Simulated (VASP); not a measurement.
# In2Au (Fm-3m) in VASP: notebook

The runs below take In2Au through single point, with r2SCAN.

Everything below comes from runs of VASP 6.6.1. Logs are shortened: lines on timing, memory, paths and dates and some standing lists are left out, and cuts for length are marked.

### Step 1. The cell of the first run

The structure is cubic, space group Fm-3m (No. 225). The conventional cell has a = 6.570 Å, b = 6.570 Å, c = 6.570 Å, α = 90.00°, β = 90.00°, γ = 90.00°. In (site symmetry -43m) has 4 Au at 2.84 Å and 6 In at 3.28 Å within 3.7 Å. Within 3.7 Å of Au (site symmetry m-3m) lie 8 In at 2.84 Å.

### Step 2. Single point, r2SCAN

File POSCAR:

```
In2Au
1.0
    0.0000000000      3.2847601711      3.2847601711
    3.2847601711      0.0000000000      3.2847601711
    3.2847601711      3.2847601711      0.0000000000
In Au
2 1
Direct
    0.2500000000      0.2500000000      0.2500000000
    0.7500000000      0.7500000000      0.7500000000
    0.0000000000      0.0000000000      0.0000000000
```

File INCAR.step1:

```
PREC     = Accurate       # precision mode
ENCUT    = 520            # plane-wave cutoff, eV
ISMEAR   = 0              # smearing method
SIGMA    = 0.1            # smearing width, eV
LREAL    = F              # projectors in reciprocal space
LASPH    = T              # aspherical terms in the spheres
NELM     = 80             # most SCF steps
NBANDS   = 26             # bands
GGA      = PE             # functional
ALGO     = Normal         # electronic algorithm
EDIFF    = 1E-4           # SCF threshold, eV
LWAVE    = T              # write WAVECAR
LCHARG   = F              # write CHGCAR
```

File INCAR.step2:

```
PREC     = Accurate       # precision mode
ENCUT    = 520            # plane-wave cutoff, eV
EDIFF    = 1E-6           # SCF threshold, eV
ISMEAR   = 0              # smearing method
SIGMA    = 0.1            # smearing width, eV
LREAL    = F              # projectors in reciprocal space
LASPH    = T              # aspherical terms in the spheres
NELM     = 80             # most SCF steps
ALGO     = Normal         # electronic algorithm
ISIF     = 2              # what is computed and relaxed
LWAVE    = F              # write WAVECAR
LCHARG   = F              # write CHGCAR
METAGGA  = R2SCAN         # meta-GGA
LMIXTAU  = T            
NBANDS   = 26             # bands
ISTART   = 1
```

File KPOINTS:

```
Automatic mesh
0
Gamma
  12 12 12
```

Potentials or basis: VASP PAW PBE potentials, release 64 (In_d, Au).

On the command line:

```console
$ cat potpaw_PBE.64/In_d/POTCAR potpaw_PBE.64/Au/POTCAR > POTCAR
$ cp INCAR.step1 INCAR
$ mpirun -np 1 vasp_std > vasp.out
$ cp INCAR.step2 INCAR
$ mpirun -np 1 vasp_std > vasp.out
```

OUTCAR:

```text
PREC = Accurate
   ENCUT = 520
   EDIFF = 1E-6
   ISMEAR = 0
   LREAL = F
   LASPH = T
   NELM = 80
   ISIF = 2
   METAGGA = R2SCAN
   ISTART = 1

 ion  position               nearest neighbor table
   1  0.250  0.250  0.250-   3 2.84   3 2.84   3 2.84   3 2.84   2 3.28   2 3.28   2 3.28   2 3.28
                             2 3.28   2 3.28
   2  0.750  0.750  0.750-   3 2.84   3 2.84   3 2.84   3 2.84   1 3.28   1 3.28   1 3.28   1 3.28
                             1 3.28   1 3.28
   3  0.000  0.000  0.000-   2 2.84   1 2.84   2 2.84   1 2.84   2 2.84   2 2.84   1 2.84   1 2.84

  LATTYP: Found a face centered cubic cell.
 ALAT       =     6.5695203422

  Lattice vectors:

 A1 = (   0.0000000000,   3.2847601711,   3.2847601711)
 A2 = (   3.2847601711,   0.0000000000,   3.2847601711)
 A3 = (   3.2847601711,   3.2847601711,   0.0000000000)

Analysis of symmetry for initial positions (statically):
=====================================================================
 Subroutine PRICEL returns:
 Original cell was already a primitive cell.

 Routine SETGRP: Setting up the symmetry group for a
 face centered cubic supercell.

 Subroutine GETGRP returns: Found 48 space group operations
 (whereof 48 operations were pure point group operations)
 out of a pool of 48 trial point group operations.

The static configuration has the point symmetry O_h .

Analysis of symmetry for dynamics (positions and initial velocities):
=====================================================================
 Subroutine PRICEL returns:
 Original cell was already a primitive cell.

 Routine SETGRP: Setting up the symmetry group for a
 face centered cubic supercell.

 Subroutine GETGRP returns: Found 48 space group operations
 (whereof 48 operations were pure point group operations)
 out of a pool of 48 trial point group operations.

The dynamic configuration has the point symmetry O_h .

 Subroutine INISYM returns: Found 48 space group operations
 (whereof 48 operations are pure point group operations),
 and found     1 'primitive' translations

----------------------------------------------------------------------------------------

                                     Primitive cell

  volume of cell :      70.8828

  direct lattice vectors                    reciprocal lattice vectors
     0.000000000  3.284760171  3.284760171    -0.152218115  0.152218115  0.152218115
     3.284760171  0.000000000  3.284760171     0.152218115 -0.152218115  0.152218115
     3.284760171  3.284760171  0.000000000     0.152218115  0.152218115 -0.152218115

  length of vectors
     4.645352383  4.645352383  4.645352383     0.263649508  0.263649508  0.263649508

  position of ions in fractional coordinates (direct lattice)
     0.250000000  0.250000000  0.250000000
     0.750000000  0.750000000  0.750000000
     0.000000000  0.000000000  0.000000000

  ion indices of the primitive-cell ions
   primitive index   ion index
                 1           1
                 2           2
                 3           3

----------------------------------------------------------------------------------------

 KPOINTS: Automatic mesh

Automatic generation of k-mesh.
 Grid dimensions read from file:
 generate k-points for:   12   12   12

 Generating k-lattice:

  Cartesian coordinates                     Fractional coordinates (reciprocal lattice)
    -0.012684843  0.012684843  0.012684843     0.083333333  0.000000000  0.000000000
     0.012684843 -0.012684843  0.012684843     0.000000000  0.083333333  0.000000000
     0.012684843  0.012684843 -0.012684843     0.000000000  0.000000000  0.083333333

  Length of vectors
     0.021970792  0.021970792  0.021970792

  Shift w.r.t. Gamma in fractional coordinates (k-lattice)
     0.000000000  0.000000000  0.000000000

 Subroutine IBZKPT returns following result:
 ===========================================

 Found     72 irreducible k-points:

 Following reciprocal coordinates:
            Coordinates               Weight
  0.000000  0.000000  0.000000      1.000000
  0.083333  0.000000  0.000000      8.000000
  0.166667  0.000000  0.000000      8.000000
  0.250000  0.000000  0.000000      8.000000
  0.333333  0.000000  0.000000      8.000000
  0.416667  0.000000  0.000000      8.000000
[... 16 lines left out ...]
  0.500000  0.166667  0.000000     24.000000
 -0.416667  0.166667  0.000000     24.000000
 [... further k-points ...]
   k-points           NKPTS =     72   k-points in BZ     NKDIM =     72   number of bands    NBANDS=     26
   number of dos      NEDOS =    301   number of ions     NIONS =      3
   total plane-waves  NPLWV =  46656
   dimension x,y,z NGX =    36 NGY =   36 NGZ =   36
   dimension x,y,z NGXF=    72 NGYF=   72 NGZF=   72
   ions per type =               2   1
   NGX,Y,Z   is equivalent  to a cutoff of  12.88, 12.88, 12.88 a.u.
   NGXF,Y,Z  is equivalent  to a cutoff of  25.77, 25.77, 25.77 a.u.
 SYSTEM =  unknown system
   PREC   = accura    normal or accurate (medium, high low for compatibility)
   ISTART =      1    job   : 0-new  1-cont  2-samecut
   ICHARG =      0    charge: 1-file 2-atom 10-const
   ISPIN  =      1    spin polarized calculation?
   LNONCOLLINEAR =      F non collinear calculations
   LSORBIT =      F    spin-orbit coupling
   LASPH  =      T    aspherical Exc in radial PAW
   ENCUT  =  520.0 eV  38.22 Ry    6.18 a.u.   8.64  8.64  8.64*2*pi/ulx,y,z
   NELM   =     80;   NELMIN=  2; NELMDL=  0     # of ELM steps
   EDIFF  = 0.1E-05   stopping-criterion for ELM
   LREAL  =      F    real-space projection
   EDIFFG = 0.1E-04   stopping-criterion for IOM
   NSW    =      0    number of steps for IOM
   IBRION =     -1    ionic relax: 0-MD 1-quasi-New 2-CG
   NFREE  =      0    steps in history (QN), initial steepest desc. (CG)
   ISIF   =      2    stress and relaxation
   ISYM   =      2    0-nonsym 1-usesym 2-fastsym
   POTIM  = 0.5000    time-step for ionic-motion
   TEBEG  =    0.0;   TEEND  =   0.0 temperature during run
   PSTRESS=    0.0 pullay stress
   NELECT =      37.0000    total number of electrons
   NUPDOWN=      -1.0000    fix difference up-down
   EMIN   =  10.00;   EMAX   =-10.00  energy-range for DOS
   EFERMI =   0.00;   METHOD = LEGACY
   ISMEAR =     0;   SIGMA  =   0.10  broadening in eV -4-tet -1-fermi 0-gaus
   EFERMI_NEDOS =   21; number of points for ismear=-14 and -15
   IALGO  =     38    algorithm
   IMIX   =      4    mixing-type and parameters
     AMIX     =   0.40;   BMIX     =  1.00
     AMIX_MAG =   1.60;   BMIX_MAG =  1.00
  volume/ion in A,a.u.               =      23.63       159.45
  Fermi-wavevector in a.u.,A,eV,Ry     =   1.318141  2.490925 23.640050  1.737495
  Thomas-Fermi vector in A             =   2.448132
   LORBIT       =      0    0 simple, 1 ext, 2 COOP (PROOUT), +10 PAW based schemes
   METAGGA = R2SCAN    functional components
   LHFCALC =     F    Hartree Fock is set to
   AEXX    =    0.0000 exact exchange contribution
   IVDW    =     0    specifies the selected vdW correction
   LEPSILON=     F    determine dielectric tensor
   LRPA    =     F    only Hartree local field effects (RPA)
 non-spin polarized calculation
 Gauss-broadening in eV      SIGMA  =   0.10
  energy-cutoff  :      520.00
  volume of cell :       70.88
 maximum number of plane-waves:      1932
   NGX = 17   NGY = 17   NGZ = 17

 number of electron      37.0000003 magnetization

 Free energy of the ion-electron system (eV)
  ---------------------------------------------------
  ext. energy  EPLUGINS =         0.00000000
  ---------------------------------------------------
  free energy    TOTEN  =       -96.67626549 eV

  energy without entropy =      -96.67026451  energy(sigma->0) =      -96.67326500

 E-fermi :   7.7390     XC(G=0): -11.4383

 val. band max:        7.7197550767   @ k =   0.2500   0.1667   0.0000
 cond. band min:       7.7435734187   @ k =  -0.4167   0.1667   0.0833
 fundamental gap:      0.0238183420
 Fermi energy:         7.7390029809

 k-point     1 :       0.0000    0.0000    0.0000
  band No.  band energies     occupation
      1      -7.7829      2.00000
      2      -7.7829      2.00000
      3      -7.6342      2.00000
      4      -7.6342      2.00000
      5      -7.6342      2.00000
      6      -7.3669      2.00000
[... 18 lines left out ...]
     25      13.5861      0.00000
     26      13.5861      0.00000

 k-point     2 :       0.0833    0.0000    0.0000
  band No.  band energies     occupation
      1      -7.7727      2.00000
      2      -7.7727      2.00000
      3      -7.6342      2.00000
      4      -7.6294      2.00000
      5      -7.6294      2.00000
      6      -7.3710      2.00000
[... 18 lines left out ...]
     25      13.5935      0.00000
     26      13.5938      0.00000

 k-point     3 :       0.1667    0.0000    0.0000
  band No.  band energies     occupation
      1      -7.7432      2.00000
      2      -7.7432      2.00000
      3      -7.6320      2.00000
      4      -7.6153      2.00000
      5      -7.6153      2.00000
      6      -7.3832      2.00000
[... 18 lines left out ...]
     25      13.8772      0.00000
     26      13.8772      0.00000

 k-point     4 :       0.2500    0.0000    0.0000
  band No.  band energies     occupation
      1      -7.6963      2.00000
      2      -7.6963      2.00000
      3      -7.6227      2.00000
      4      -7.5930      2.00000
      5      -7.5930      2.00000
      6      -7.4030      2.00000
[... 18 lines left out ...]
     25      14.6041      0.00000
     26      14.6042      0.00000
[... 496 lines left out ...]
      1      -7.6770      2.00000
      2      -7.6367      2.00000
      3      -7.5286      2.00000
      4      -7.5283      2.00000
      5      -7.5263      2.00000
      6      -7.4778      2.00000
[... 18 lines left out ...]
     25      17.2415      0.00000
     26      17.2416      0.00000

 k-point    23 :       0.5000    0.1667    0.0000
  band No.  band energies     occupation
      1      -7.6188      2.00000
      2      -7.6079      2.00000
      3      -7.5363      2.00000
      4      -7.5144      2.00000
      5      -7.5004      2.00000
      6      -7.4839      2.00000
[... 18 lines left out ...]
     25      17.3346      0.00000
     26      17.4106      0.00000

 k-point    24 :      -0.4167    0.1667    0.0000
  band No.  band energies     occupation
      1      -7.6009      2.00000
      2      -7.5783      2.00000
      3      -7.5529      2.00000
      4      -7.5351      2.00000
      5      -7.5187      2.00000
      6      -7.4676      2.00000
[... 18 lines left out ...]
     25      16.2205      0.00000
     26      16.4720      0.00000

 [... further k-points ...]
[... 5 lines left out ...]
  --------------------------------------------------------------------------------------
  -------------------------------------------------------------------------------------
  Total        0.0580000      0.0580000      0.0580000     -0.0000000     -0.0000000      0.0000000
  in kB        1.3109850      1.3109850      1.3109850     -0.0000000     -0.0000000      0.0000000
  external PRESSURE =       1.3109850 kB  Pullay stress =       0.0000000 kB

 VOLUME and BASIS-vectors are now :
 -----------------------------------------------------------------------------
  energy-cutoff  :      520.00
  volume of cell :       70.88
      direct lattice vectors                 reciprocal lattice vectors
     0.000000000  3.284760171  3.284760171    -0.152218115  0.152218115  0.152218115
     3.284760171  0.000000000  3.284760171     0.152218115 -0.152218115  0.152218115
     3.284760171  3.284760171  0.000000000     0.152218115  0.152218115 -0.152218115

 POSITION                                       TOTAL-FORCE (eV/Angst)
 -----------------------------------------------------------------------------------
      1.64238      1.64238      1.64238        -0.000000     -0.000000      0.000000
      4.92714      4.92714      4.92714         0.000000      0.000000      0.000000
      0.00000      0.00000      0.00000         0.000000      0.000000     -0.000000
 -----------------------------------------------------------------------------------
    total drift:                                0.000000      0.000000      0.000000

  FREE ENERGIE OF THE ION-ELECTRON SYSTEM (eV)
  ---------------------------------------------------
  free  energy   TOTEN  =       -96.6762654883 eV

  energy  without entropy=      -96.6702645148  energy(sigma->0) =      -96.67326500
```

Run time: 3.6 min. Hardware: 1 thread of Intel Xeon 6975P-C (Granite Rapids), shared host; peak memory 0.3 GiB.

What came out:

```
Free energy            : -96.6763 eV
Pressure               : 0.1 GPa
Band gap on the k mesh : zero (an odd number of electrons rules out a gap without spin polarisation)
```

Caveat: the PAW data sets were made with another functional, which shifts forces and pressure a little; spin-orbit coupling is left out, which moves the levels of the heavy elements.

(Part 1 of 2 ends here.)
